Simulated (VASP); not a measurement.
# NbW (Cmmm) in VASP: notebook, part 2 of 2

VASP 6.6.1. Earlier steps stand in the parts before.

## Step 3: Single point, PBEsol

Input file INCAR:

```
SYSTEM = NbW
PREC = Accurate
ENCUT = 500
EDIFF = 1E-6
ISMEAR = -1
SIGMA = 0.1
LREAL = .FALSE.
LASPH = .TRUE.
NELM = 120
ALGO = Normal
ISIF = 2
LWAVE = .FALSE.
LCHARG = .FALSE.
GGA = PS
NBANDS = 20
GGA_COMPAT = .FALSE.
```

Input file KPOINTS:

```
Automatic mesh
0
G
  4 4 2
  0 0 0
```

Input file POSCAR:

```
NbW
1.0
    1.6174290000     -2.2736270000      0.0000000000
    1.6174290000      2.2736270000      0.0000000000
    0.0000000000      0.0000000000      4.5984950000
Nb W
1 1
Direct
    0.0000000000      0.0000000000      0.0000000000
    0.5000000000      0.5000000000      0.5000000000
```

Potentials or basis: VASP PAW PBE potentials, release 64 (Nb_sv, W_sv).

Launch:

```sh
$ cat potpaw_PBE.64/Nb_sv/POTCAR potpaw_PBE.64/W_sv/POTCAR > POTCAR
$ mpirun -np 1 vasp_std > vasp.out
```

OUTCAR:

```text
SYSTEM = NbW
   PREC = Accurate
   ENCUT = 500
   EDIFF = 1E-6
   ISMEAR = -1
   LREAL = .FALSE.
   LASPH = .TRUE.
   NELM = 120
   ISIF = 2
   GGA = PS

 ion  position               nearest neighbor table
   1  0.000  0.000  0.000-   2 2.81   2 2.81   2 2.81   2 2.81   2 3.23   2 3.23   2 3.23   2 3.23

   2  0.500  0.500  0.500-   1 2.81   1 2.81   1 2.81   1 2.81   1 3.23   1 3.23   1 3.23   1 3.23

  LATTYP: Found a base centered orthorhombic cell.
 ALAT       =     3.2348580000
[... 501 lines left out ...]

  FORCE on cell =-STRESS in cart. coord.  units (eV):
  Direction    XX          YY          ZZ          XY          YZ          ZX
  --------------------------------------------------------------------------------------
  -------------------------------------------------------------------------------------
  Total       -1.6476538     -0.8138972     -1.9275792     -0.0000000      0.0000000      0.0000000
  in kB      -78.0524207    -38.5558249    -91.3130088     -0.0000000      0.0000000      0.0000000
  external PRESSURE =     -69.3070848 kB  Pullay stress =       0.0000000 kB

 VOLUME and BASIS-vectors are now :
 -----------------------------------------------------------------------------
  energy-cutoff  :      500.00
  volume of cell :       33.82
      direct lattice vectors                 reciprocal lattice vectors
     1.617429000 -2.273627000  0.000000000     0.309132580 -0.219912941  0.000000000
     1.617429000  2.273627000  0.000000000     0.309132580  0.219912941  0.000000000
     0.000000000  0.000000000  4.598495000     0.000000000  0.000000000  0.217462452

 POSITION                                       TOTAL-FORCE (eV/Angst)
 -----------------------------------------------------------------------------------
      0.00000      0.00000      0.00000        -0.000000      0.000000      0.000000
      1.61743      0.00000      2.29925         0.000000     -0.000000      0.000000
 -----------------------------------------------------------------------------------
    total drift:                                0.000000      0.000000      0.000000

  FREE ENERGIE OF THE ION-ELECTRON SYSTEM (eV)
  ---------------------------------------------------
  free  energy   TOTEN  =       -24.9969326965 eV

  energy  without entropy=      -24.9513045482  energy(sigma->0) =      -24.97411862
```

Wall time 14 s (1 thread of AMD EPYC 7R43 (Zen 3), shared host); peak memory 0.1 GiB.

What came out:

| Item | Value |
| --- | --- |
| Free energy | -24.9969 eV |
| Pressure | -6.9 GPa |

Stress tensor (GPa, compression positive):
```
-7.81  0.00  0.00
 0.00 -3.86  0.00
 0.00  0.00 -9.13
```

Caveat: the k points lie up to 0.68 Å⁻¹ apart; the PAW data sets were made with another functional, which shifts forces and pressure a little; spin-orbit coupling is left out, which moves the levels of the heavy elements.

## Step 4: Single point, PBEsol

Input file INCAR:

```
ALGO = Normal ; EDIFF = 1E-6
ENCUT = 500 ; GGA = PS
GGA_COMPAT = False ; ISIF = 2
ISMEAR = -1 ; LASPH = True
LCHARG = False ; LREAL = False
LWAVE = False ; NBANDS = 20
NELM = 120 ; PREC = Accurate
SIGMA = 0.1
```

Input file KPOINTS:

```
k-points
0
Gamma
  5 5 3
```

POSCAR is that of step 3.

Launch:

```sh
$ cat potpaw_PBE.64/Nb_sv/POTCAR potpaw_PBE.64/W_sv/POTCAR > POTCAR
$ mpirun -np 1 vasp_std > vasp.out
```

It took 14 s on 1 thread of AMD EPYC 7R43 (Zen 3), shared host; peak memory 0.11 GiB.

Results (log left out):

```yaml
Free_energy: -24.7877 eV
Pressure: -7.1 GPa
```

Stress tensor (GPa, compression positive):
```
-5.67  0.00  0.00
 0.00 -8.45  0.00
 0.00  0.00 -7.05
```

Levels at points of the mesh, in eV from the Fermi level:
```
           k point  band 11  band 12  band 13  band 14  band 15  band 16  band 17  band 18
(0.00, 0.00, 0.00)    -2.36    -0.12    -0.08    -0.03     1.75     2.81     2.97     3.41
```

Caveat: the k points lie up to 0.48 Å⁻¹ apart; the PAW data sets were made with another functional, which shifts forces and pressure a little; spin-orbit coupling is left out, which moves the levels of the heavy elements.

## Step 5: Single point, PBEsol

Input file INCAR:

```
SYSTEM = NbW
ALGO = Normal
EDIFF = 1E-6
ENCUT = 500
GGA = PS
GGA_COMPAT = .FALSE.
ISIF = 2
ISMEAR = -1
LASPH = .TRUE.
LCHARG = .FALSE.
LREAL = .FALSE.
LWAVE = .FALSE.
NBANDS = 20
NELM = 120
PREC = Accurate
SIGMA = 0.1
```

Input file KPOINTS:

```
k-points
0
G
  6 6 4
  0 0 0
```

POSCAR is that of step 4.

Launch:

```sh
$ cat potpaw_PBE.64/Nb_sv/POTCAR potpaw_PBE.64/W_sv/POTCAR > POTCAR
$ mpirun -np 1 vasp_std > vasp.out
```

It took 30 s on 1 thread of AMD EPYC 7R43 (Zen 3), shared host; peak memory 0.11 GiB.

Results (log left out):

```yaml
Free_energy: -24.8695 eV
Pressure: -6.8 GPa
```

Stress tensor (GPa, compression positive):
```
-7.77  0.00  0.00
 0.00 -5.32  0.00
 0.00  0.00 -7.18
```

Levels at points of the mesh, in eV from the Fermi level:
```csv
k point,band 12,band 13,band 14,band 15,band 16,band 17
"(0.00, 0.00, 0.00)",-0.09,-0.07,-0.01,1.77,2.85,2.96
"(0.50, 0.00, 0.00)",-1.86,-1.01,-0.87,2.42,3.12,3.51
"(0.50, 0.50, 0.00)",-2.25,1.89,2.99,3.82,5.63,5.75
"(0.00, 0.00, 0.50)",-0.97,-0.92,-0.45,2.16,2.30,2.82
"(0.50, 0.00, 0.50)",-2.05,1.48,2.22,2.97,3.00,3.82
"(0.50, 0.50, 0.50)",-2.26,0.13,0.67,0.77,1.79,5.96
```

Caveat: the k points lie up to 0.40 Å⁻¹ apart; the PAW data sets were made with another functional, which shifts forces and pressure a little; spin-orbit coupling is left out, which moves the levels of the heavy elements.

## Step 6: Single point, PBEsol

Input file INCAR:

```
SYSTEM = NbW
  ALGO = Normal
  EDIFF = 1E-6
  ENCUT = 500
  GGA = PS
  GGA_COMPAT = .FALSE.
  ISIF = 2
  ISMEAR = -1
  LASPH = .TRUE.
  LCHARG = .TRUE.
  LELF = .TRUE.
  LREAL = .FALSE.
  LVHAR = .TRUE.
  LWAVE = .FALSE.
  NBANDS = 20
  NELM = 120
  PREC = Accurate
  SIGMA = 0.1
```

Input file KPOINTS:

```
k-points
0
G
  7 7 4
  0 0 0
```

POSCAR is that of step 5.

Potentials or basis: VASP PAW PBE potentials, release 64 (Nb_sv, W_sv).

Launch:

```sh
$ cat potpaw_PBE.64/Nb_sv/POTCAR potpaw_PBE.64/W_sv/POTCAR > POTCAR
$ mpirun -np 1 vasp_std > vasp.out
```

Run time: 29 s. Hardware: 1 thread of AMD EPYC 7R43 (Zen 3), shared host; peak memory 0.13 GiB.

It converged, with:

```yaml
Free_energy: -24.8887 eV
Pressure: -6.5 GPa
```

Stress tensor (GPa, compression positive):
```
-7.84  0.00  0.00
 0.00 -4.86  0.00
 0.00  0.00 -6.76
```

Levels at points of the mesh, in eV from the Fermi level:
```
           k point  band 12  band 13  band 14  band 15  band 16  band 17
(0.00, 0.00, 0.00)    -0.12    -0.10    -0.05     1.75     2.78     2.93
(0.00, 0.00, 0.50)    -0.98    -0.94    -0.48     2.11     2.23     2.81
```

Caveat: the PAW data sets were made with another functional, which shifts forces and pressure a little; spin-orbit coupling is left out, which moves the levels of the heavy elements.

## Step 7: The runs side by side

```csv
k mesh,gap on the mesh (eV),pressure (GPa)
3 × 3 × 2,none,-6.6
4 × 4 × 2,none,-6.9
5 × 5 × 3,none,-7.1
6 × 6 × 4,none,-6.8
7 × 7 × 4,none,-6.5
```

Alike in all rows: task single point; level PBEsol; potentials or basis VASP PAW PBE potentials, release 64 (Nb_sv, W_sv); no spin polarisation; cell as given; cutoff (eV) 500; smearing fermi-dirac 0.1 eV.

Caveats: some runs use coarse meshes; the PAW data sets were made with another functional, which shifts forces and pressure a little; spin-orbit coupling is left out, which moves the levels of the heavy elements.

Absolute energies hang on the potentials; compare differences alone.
